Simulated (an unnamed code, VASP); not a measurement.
# YFeS3: VASP beside the unnamed code, part 2 of 2

Wanted: the spread between two codes on one cell, functional and k mesh. The cell is taken from a series of runs on this material, whose earlier steps may have relaxed, scaled, displaced or heated it; both programs get it as it stands.

VASP 6.6.1 and the unnamed code.

So far: Starting point; VASP: relaxation of cell and atoms, RPBE.

The structure was built from a prototype and need not be the compound's stable phase.

### Step 3. The unnamed code: relaxation of cell and atoms, RPBE

Level of this step: the unnamed code beside VASP: Kohn-Sham DFT, plane waves, RPBE (unnamed code).

The unnamed code runs on its default PAW (the set named soft_2) files.

The same cell, functional, mesh and smearing now go to the unnamed code, which takes its cutoff from its data sets.

File input.yaml:

```yaml
crystal:
  lattice:
    - [4.54195531, 0.0, 0.0]
    - [0.0, 4.54195531, 0.0]
    - [0.0, 0.0, 4.54195531]
  atoms:
    - { symbol: "Y", position: [0.0, 0.0, 0.0] }
    - { symbol: Fe, position: [0.5, 0.5, 0.5], spin: 3.0 }
    - { symbol: S, position: [0.5, 0.0, 0.5] }
    - { symbol: S, position: [0.0, 0.5, 0.5] }
    - { symbol: S, position: [0.5, 0.5, 0.0] }
magnetization:
  spin_polarized: true
kpoints:
  mp_grid: { grid: [5, 5, 5] }
scf:
  occupations: { method: fermi_dirac, width: 0.05 }
hamiltonian:
  xc: rpbe
output:
  forces: true
  stress: true
relax:
  f_tol: 0.02
  max_steps: 50
  cell: {}
```

The run is started by

```sh
$ dft run input.yaml --threads 1 --pin off --max-ram 4096MiB --backend cpu --events-out ev --progress --plain --runs-dir out
```

Numbers of over 12 decimals in the logs are rounded to 6 here.

The program printed:

```text
Engine: dft, aarch64-unknown-linux-gnu
Pseudopotentials: kind: paw
Pseudopotential: Y, paw, valence charge 11, recommended cutoff 420 eV (normal), Y.paw
Pseudopotential: Fe, paw, valence charge 16, recommended cutoff 420 eV (normal), Fe.paw
Pseudopotential: S, paw, valence charge 6, recommended cutoff 420 eV (normal), S.paw
Functional definition: RPBE
  parameter kappa = 0.804
  parameter beta = 0.066725
  exchange = rpbe_x(kappa = kappa, mu = beta*pi^2/3)
  correlation = pbe_c(beta = beta)
Crystal: 5 atoms, lattice volume = 93.698 Å³
Basis set: ecut = 420 eV, 1839 PW (Γ), exchange–correlation on 64×64×64 points (8 copies of the dense FFT grid, shifted against one another)
Bands: 29, of which v1, the nominal top of the filled ones, is band 23 counted from 1 (22 counted from 0)
Symmetry: 48 space group operations
Space group: Pm-3m (ITA 221), of the structure as read, at distance tolerance 4.5e-5 Å
Magnetic group: BNS 221.92 (UNI 1594), of the structure as read, at distance tolerance 4.5e-5 Å
k-points: 10 of 125
Non-local potential: Y, projectors of the file, l = 0: 3, l = 1: 2, l = 2: 2, l = 3: 1
Non-local potential: Fe, projectors of the file, l = 0: 3, l = 1: 2, l = 2: 3, l = 3: 1
Non-local potential: S, projectors of the file, l = 0: 2, l = 1: 2, l = 2: 2
PAW form: soft (Blöchl's): semilocal exchange-correlation on the pseudo side does not see the compensation charge
PAW frozen core: Y, regenerated for the run's functional, and the local potential with it (the file was generated under x = pbe(κ = 0.804, μ = 0.219515), c = pbe(β = 0.066725))
PAW frozen core: Fe, regenerated for the run's functional, and the local potential with it (the file was generated under x = pbe(κ = 0.804, μ = 0.219515), c = pbe(β = 0.066725))
PAW frozen core: S, regenerated for the run's functional, and the local potential with it (the file was generated under x = pbe(κ = 0.804, μ = 0.219515), c = pbe(β = 0.066725))
PAW one-centre angular grid: Y, 590 points (default); XC on 64 Gauss nodes
PAW one-centre angular grid: Fe, 590 points (default); XC on 64 Gauss nodes
PAW one-centre angular grid: S, 110 points (default); XC on 64 Gauss nodes
Initial density: superposition of atomic densities (chi_scale 0.1, normalization cell, long waves kept (reshape's long-wave potential 0.00 eV rms))
Starting moments: Σ|m| = 3 μB on 1 of 5 sites
Initial wavefunctions: pseudopotential atomic-orbital guess
Functional: x = rpbe, c = pbe(β = 0.066725)
iter 1 solved again at ethr=3.07e-3 eV; its pass at ethr=3.10e-3 eV (dr2=1.38e0 eV) is discarded
SCF iter   1: F=—  HF=-11060.753875 eV  |F-HF|=—  |Δ(HF+E_count)|=         —  Δρ=2.88e-2 (↑1.56e-2 ↓2.88e-2)  dr2=1.38e0  dr2_m=1.23e-1  M=3.298 μB ∫|m|=3.336 μB  β_m=0.30  ethr=3.07e-3  ⟨swp⟩=1.0  Hψ=3095  notcnv=0
Mixer restart at iter 1: flushing history
preconditioner: auto → Kerker (q_TF=auto, 2.414 Å⁻¹)  [metal: Δε(μ)=0.051 eV  Ē_g=7.044 eV  σ=0.050 eV  W_gap=0.24  n_scr=26 (ndim 8)  ℏωp=20.7 eV  f_vac=0.000  D(μ)=3.43/eV (n_scr^D=26)]
spin=Collinear: Kerker preconditioning applied to the charge; magnetization (m = ρ↑ − ρ↓) channel mixes plain (no charge-response kernel on spin).
SCF iter   2: F=—  HF=-11060.339810 eV  |F-HF|=—  |Δ(HF+E_count)|=   4.14e-1  Δρ=1.33e-2 (↑1.33e-2 ↓1.31e-2)  dr2=2.41e-1  dr2_m=7.55e-2  M=3.300 μB ∫|m|=3.349 μB  β_m=0.41  ethr=3.06e-3  ⟨swp⟩=2.0  Hψ=838  notcnv=0  defer=1
SCF iter   3: F=—  HF=-11060.550837 eV  |F-HF|=—  |Δ(HF+E_count)|=         —  Δρ=9.40e-3 (↑7.19e-3 ↓9.40e-3)  dr2=7.96e-2  dr2_m=3.19e-2  M=3.002 μB ∫|m|=3.130 μB  β_m=0.41  ethr=5.36e-4  ⟨swp⟩=2.8  Hψ=1194  notcnv=0  defer=8
Mixer restart at iter 3: flushing history
SCF iter   4: F=—  HF=-11060.717922 eV  |F-HF|=—  |Δ(HF+E_count)|=   1.67e-1  Δρ=1.39e-2 (↑9.41e-3 ↓1.39e-2)  dr2=8.08e-2  dr2_m=1.02e-1  M=2.771 μB ∫|m|=2.963 μB  β_m=0.70  ethr=1.77e-4  ⟨swp⟩=2.1  Hψ=872  notcnv=0  defer=8
SCF iter   5: F=—  HF=-11060.883711 eV  |F-HF|=—  |Δ(HF+E_count)|=   1.66e-1  Δρ=1.39e-2 (↑1.07e-2 ↓1.39e-2)  dr2=6.67e-2  dr2_m=1.23e-1  M=2.558 μB ∫|m|=2.808 μB  β_m=0.56  ethr=1.77e-4  ⟨swp⟩=2.1  Hψ=937  notcnv=0  defer=9
SCF iter   6: F=—  HF=-11060.883734 eV  |F-HF|=—  |Δ(HF+E_count)|=   2.26e-5  Δρ=1.01e-2 (↑4.79e-3 ↓1.01e-2)  dr2=5.36e-2  dr2_m=4.19e-2  M=2.485 μB ∫|m|=2.744 μB  β_m=0.45  ethr=1.48e-4  ⟨swp⟩=2.3  Hψ=1019  notcnv=0  defer=9
SCF iter   7: F=—  HF=-11060.931249 eV  |F-HF|=—  |Δ(HF+E_count)|=   4.75e-2  Δρ=5.00e-3 (↑5.00e-3 ↓3.36e-3)  dr2=5.84e-3  dr2_m=1.34e-2  M=2.335 μB ∫|m|=2.628 μB  β_m=0.62  ethr=1.19e-4  ⟨swp⟩=2.2  Hψ=1034  notcnv=0  defer=9
SCF iter   8: F=—  HF=-11060.928474 eV  |F-HF|=—  |Δ(HF+E_count)|=   2.77e-3  Δρ=4.51e-3 (↑8.42e-4 ↓4.51e-3)  dr2=1.89e-2  dr2_m=4.57e-3  M=2.213 μB ∫|m|=2.523 μB  β_m=0.83  ethr=1.30e-5  ⟨swp⟩=2.1  Hψ=1250  notcnv=0  defer=10
[...]
relax step   2: F+E_penalty+E_count = -11060.93662982 eV  Δ(F+E_penalty+E_count) = -2.484e-3 eV  max|allowed force component| = 2.652e-29 eV/Å  Δτ_max = 0.0000 Å  P = +0.249 GPa  Ω = 94.427 Å³  energy of the carried Pulay correction = -8.485e-5 eV  (11 SCF iters, dr2 threshold 5.00e-7 eV, accepted)
[...]
relax step   3: F+E_penalty+E_count = -11060.93683079 eV  Δ(F+E_penalty+E_count) = -2.010e-4 eV  max|allowed force component| = 5.576e-29 eV/Å  Δτ_max = 0.0000 Å  P = +0.014 GPa  Ω = 94.713 Å³  energy of the carried Pulay correction = -1.180e-4 eV  (9 SCF iters, dr2 threshold 1.55e-7 eV, accepted)
[...]
relax step   4: F+E_penalty+E_count = -11060.93695469 eV  Δ(F+E_penalty+E_count) = -1.239e-4 eV  max|allowed force component| = 2.364e-29 eV/Å  Δτ_max = 0.0000 Å  P = +0.014 GPa  Ω = 94.713 Å³  stress off target by 1.38e-2 GPa  SCF on the basis re-selected at this cell (its energy is not comparable with the rows above)  (10 SCF iters)
basis re-selected at this cell: Δ(F+E_penalty+E_count) = -1.239e-4 eV, ΔP = -0.001 GPa vs the last step (what re-selecting the basis moved, of the pressure what is left beyond the Pulay correction that the steps carried, after the strain that the cell walked since its last selection, with what the two solves' SCF thresholds leave and, on support functions, any second-order correction that the steps lacked; it is no m [...]
SCF converged after 10 iterations
Magnetization: 2.2717 μB (23.6359 up, 21.3641 down)
Absolute magnetization: 2.5767 μB (∫|ρ↑−ρ↓|, with the PAW one-centre terms)
Spin contamination: 0.0843 ħ² per cell (⟨S²⟩ above its minimum at these occupations)
Per-site moments (μB) at R_I (Å): [(0.020236, 1.329574), (2.061158, 0.940151), (0.010903, 0.940151), (0.010903, 0.940151), (0.010903, 0.940151)]
Free energy (F): -11060.936955 eV
Harris-Foulkes:  -11060.936955 eV  (|F-HF|=3.64e-12)
Internal energy: -11060.904894 eV  (E = F + TS)
E sigma→0 (E₀):  -11060.920925 eV
Entropy (-TS):   -0.032060 eV (-6.412 meV/atom)
Fermi energy:    10.312870 eV
--- Per-component energies (eV) ---
  E_band       = -420.203443
  E_kinetic    = 972.334595
  E_local      = -4270.072014  (includes V_loc(G=0)·N_el)
  E_nonlocal   = 352.267782
  E_hartree    = 1751.185856
  E_xc         = -583.501559
  E_vxc        = -612.834036  (∫ρ·V_xc dr)
  E_paw        = -6013.129558  (= ΣΔE_a)
  E_vpaw       = -364.272348  (= ΣTr[D̂ρ^β])
  E_aug_tail   = 0.000877  (compensation charges beyond the density's cutoff)
  E_ewald      = -3269.761137
  E_core_change = -0.229736  (= ΣΔE_core)
  E_smearing   = -0.032060  (= −TS)
  E_closure    = 0.000000  (closes the sum)
  Σ components = -11060.936955   (vs F -11060.936955, Δ=0.00e0)
--- Forces (eV/Å), atoms counted from 1 ---
  atom   1  Y     -0.00000000     0.00000000    -0.00000000
  atom   2  Fe     0.00000000    -0.00000000     0.00000000
  atom   3  S      0.00000000     0.00000000     0.00000000
  atom   4  S      0.00000000    -0.00000000    -0.00000000
  atom   5  S     -0.00000000     0.00000000     0.00000000
  max |Σ_I F_I| component: 2.91e-29 eV/Å
--- Stress (GPa, compression-positive) ---
        0.013822      -0.000000      -0.000000
       -0.000000       0.013822      -0.000000
       -0.000000      -0.000000       0.013822
  P = ⅓ Tr σ = 0.0138 GPa (0.138 kbar)
--- Relaxed structure (3 steps of the walk, 3 accepted, 1 SCFs on fresh bases) ---
  F+E_penalty+E_count = -11060.93695469 eV   max|allowed force component| = 2.364e-29 eV/Å   (the final SCF, on the basis selected at the relaxed cell)
  cell:  # Å, volume = 94.7133 Å³
    - [4.558307, 0, 0]
    - [0, 4.558307, 0]
    - [0, 0, 4.558307]
  atoms:
    - { symbol: Y, position: [0, 0, 0] }
    - { symbol: Fe, position: [0.5, 0.5, 0.5] }
    - { symbol: S, position: [0.5, 0, 0.5] }
    - { symbol: S, position: [0, 0.5, 0.5] }
    - { symbol: S, position: [0.5, 0.5, 0] }
```

Wall time 17 s (1 thread of Arm Neoverse V2, shared host); peak memory 0.39 GiB.

Reading the cycles: dr2 is the Hartree energy of the density residual (eV), the measure of convergence; HF is the Harris–Foulkes estimate of the energy, which meets the free energy F at convergence.

### Step 4. Comparison

Known differences besides the potentials themselves: the data sets hold 45 valence electrons in the unnamed code (on its default PAW (the set named soft_2) files) and 37 in VASP; the cutoff is 420 eV in the unnamed code and 600 eV in VASP; the unnamed code makes its cores anew for this functional, VASP keeps those of its PBE data sets; the unnamed code adds a Pulay correction to the stress that steers its cell, VASP none; site moments are counted in spheres of each program's own size. Total energies have different zeros and are not compared.

Compared:

```csv
quantity,unnamed code,VASP,difference
volume (Å³),94.71,94.65,+0.07 %
"edge a after relaxation, in the typed setting (Å)",4.558,4.557,+0.02 %
total moment (μB),2.27,2.24,+0.03
moment on Fe2 (μB),2.06,2.10,-0.04
```

### Step 5. Outcome

```json
{
  "difference in volume (relaxation of cell and atoms, RPBE)": "0.069 %"
}
```

The difference in volume is 0.069 % (relaxation of cell and atoms, RPBE), within the 1.2 % picked in this series as the mark of a large difference, as far as the stopping tolerances let one tell. The data sets hold unlike numbers of valence electrons (45 in the unnamed code and 37 in VASP), so part of the differences may come from the potentials. Such differences can come from data sets, numerical settings and the points named under the comparisons, not from the functional's error against experiment.

[Lines on the potential files, build, host, timing and source positions are cut from VASP's logs without a mark.]

[Logs are printed without paths, hosts, clocks, repeated set-up lines and the standing remarks that a program may print on its own settings, such as how far it seeks lower states.]

[Hosts, paths, dates, database ids (printed as entryN), source tags and the programs' standing remarks are cut or masked in the printed files.]

[VASP runs that did not converge can be left out without a line of their own.]
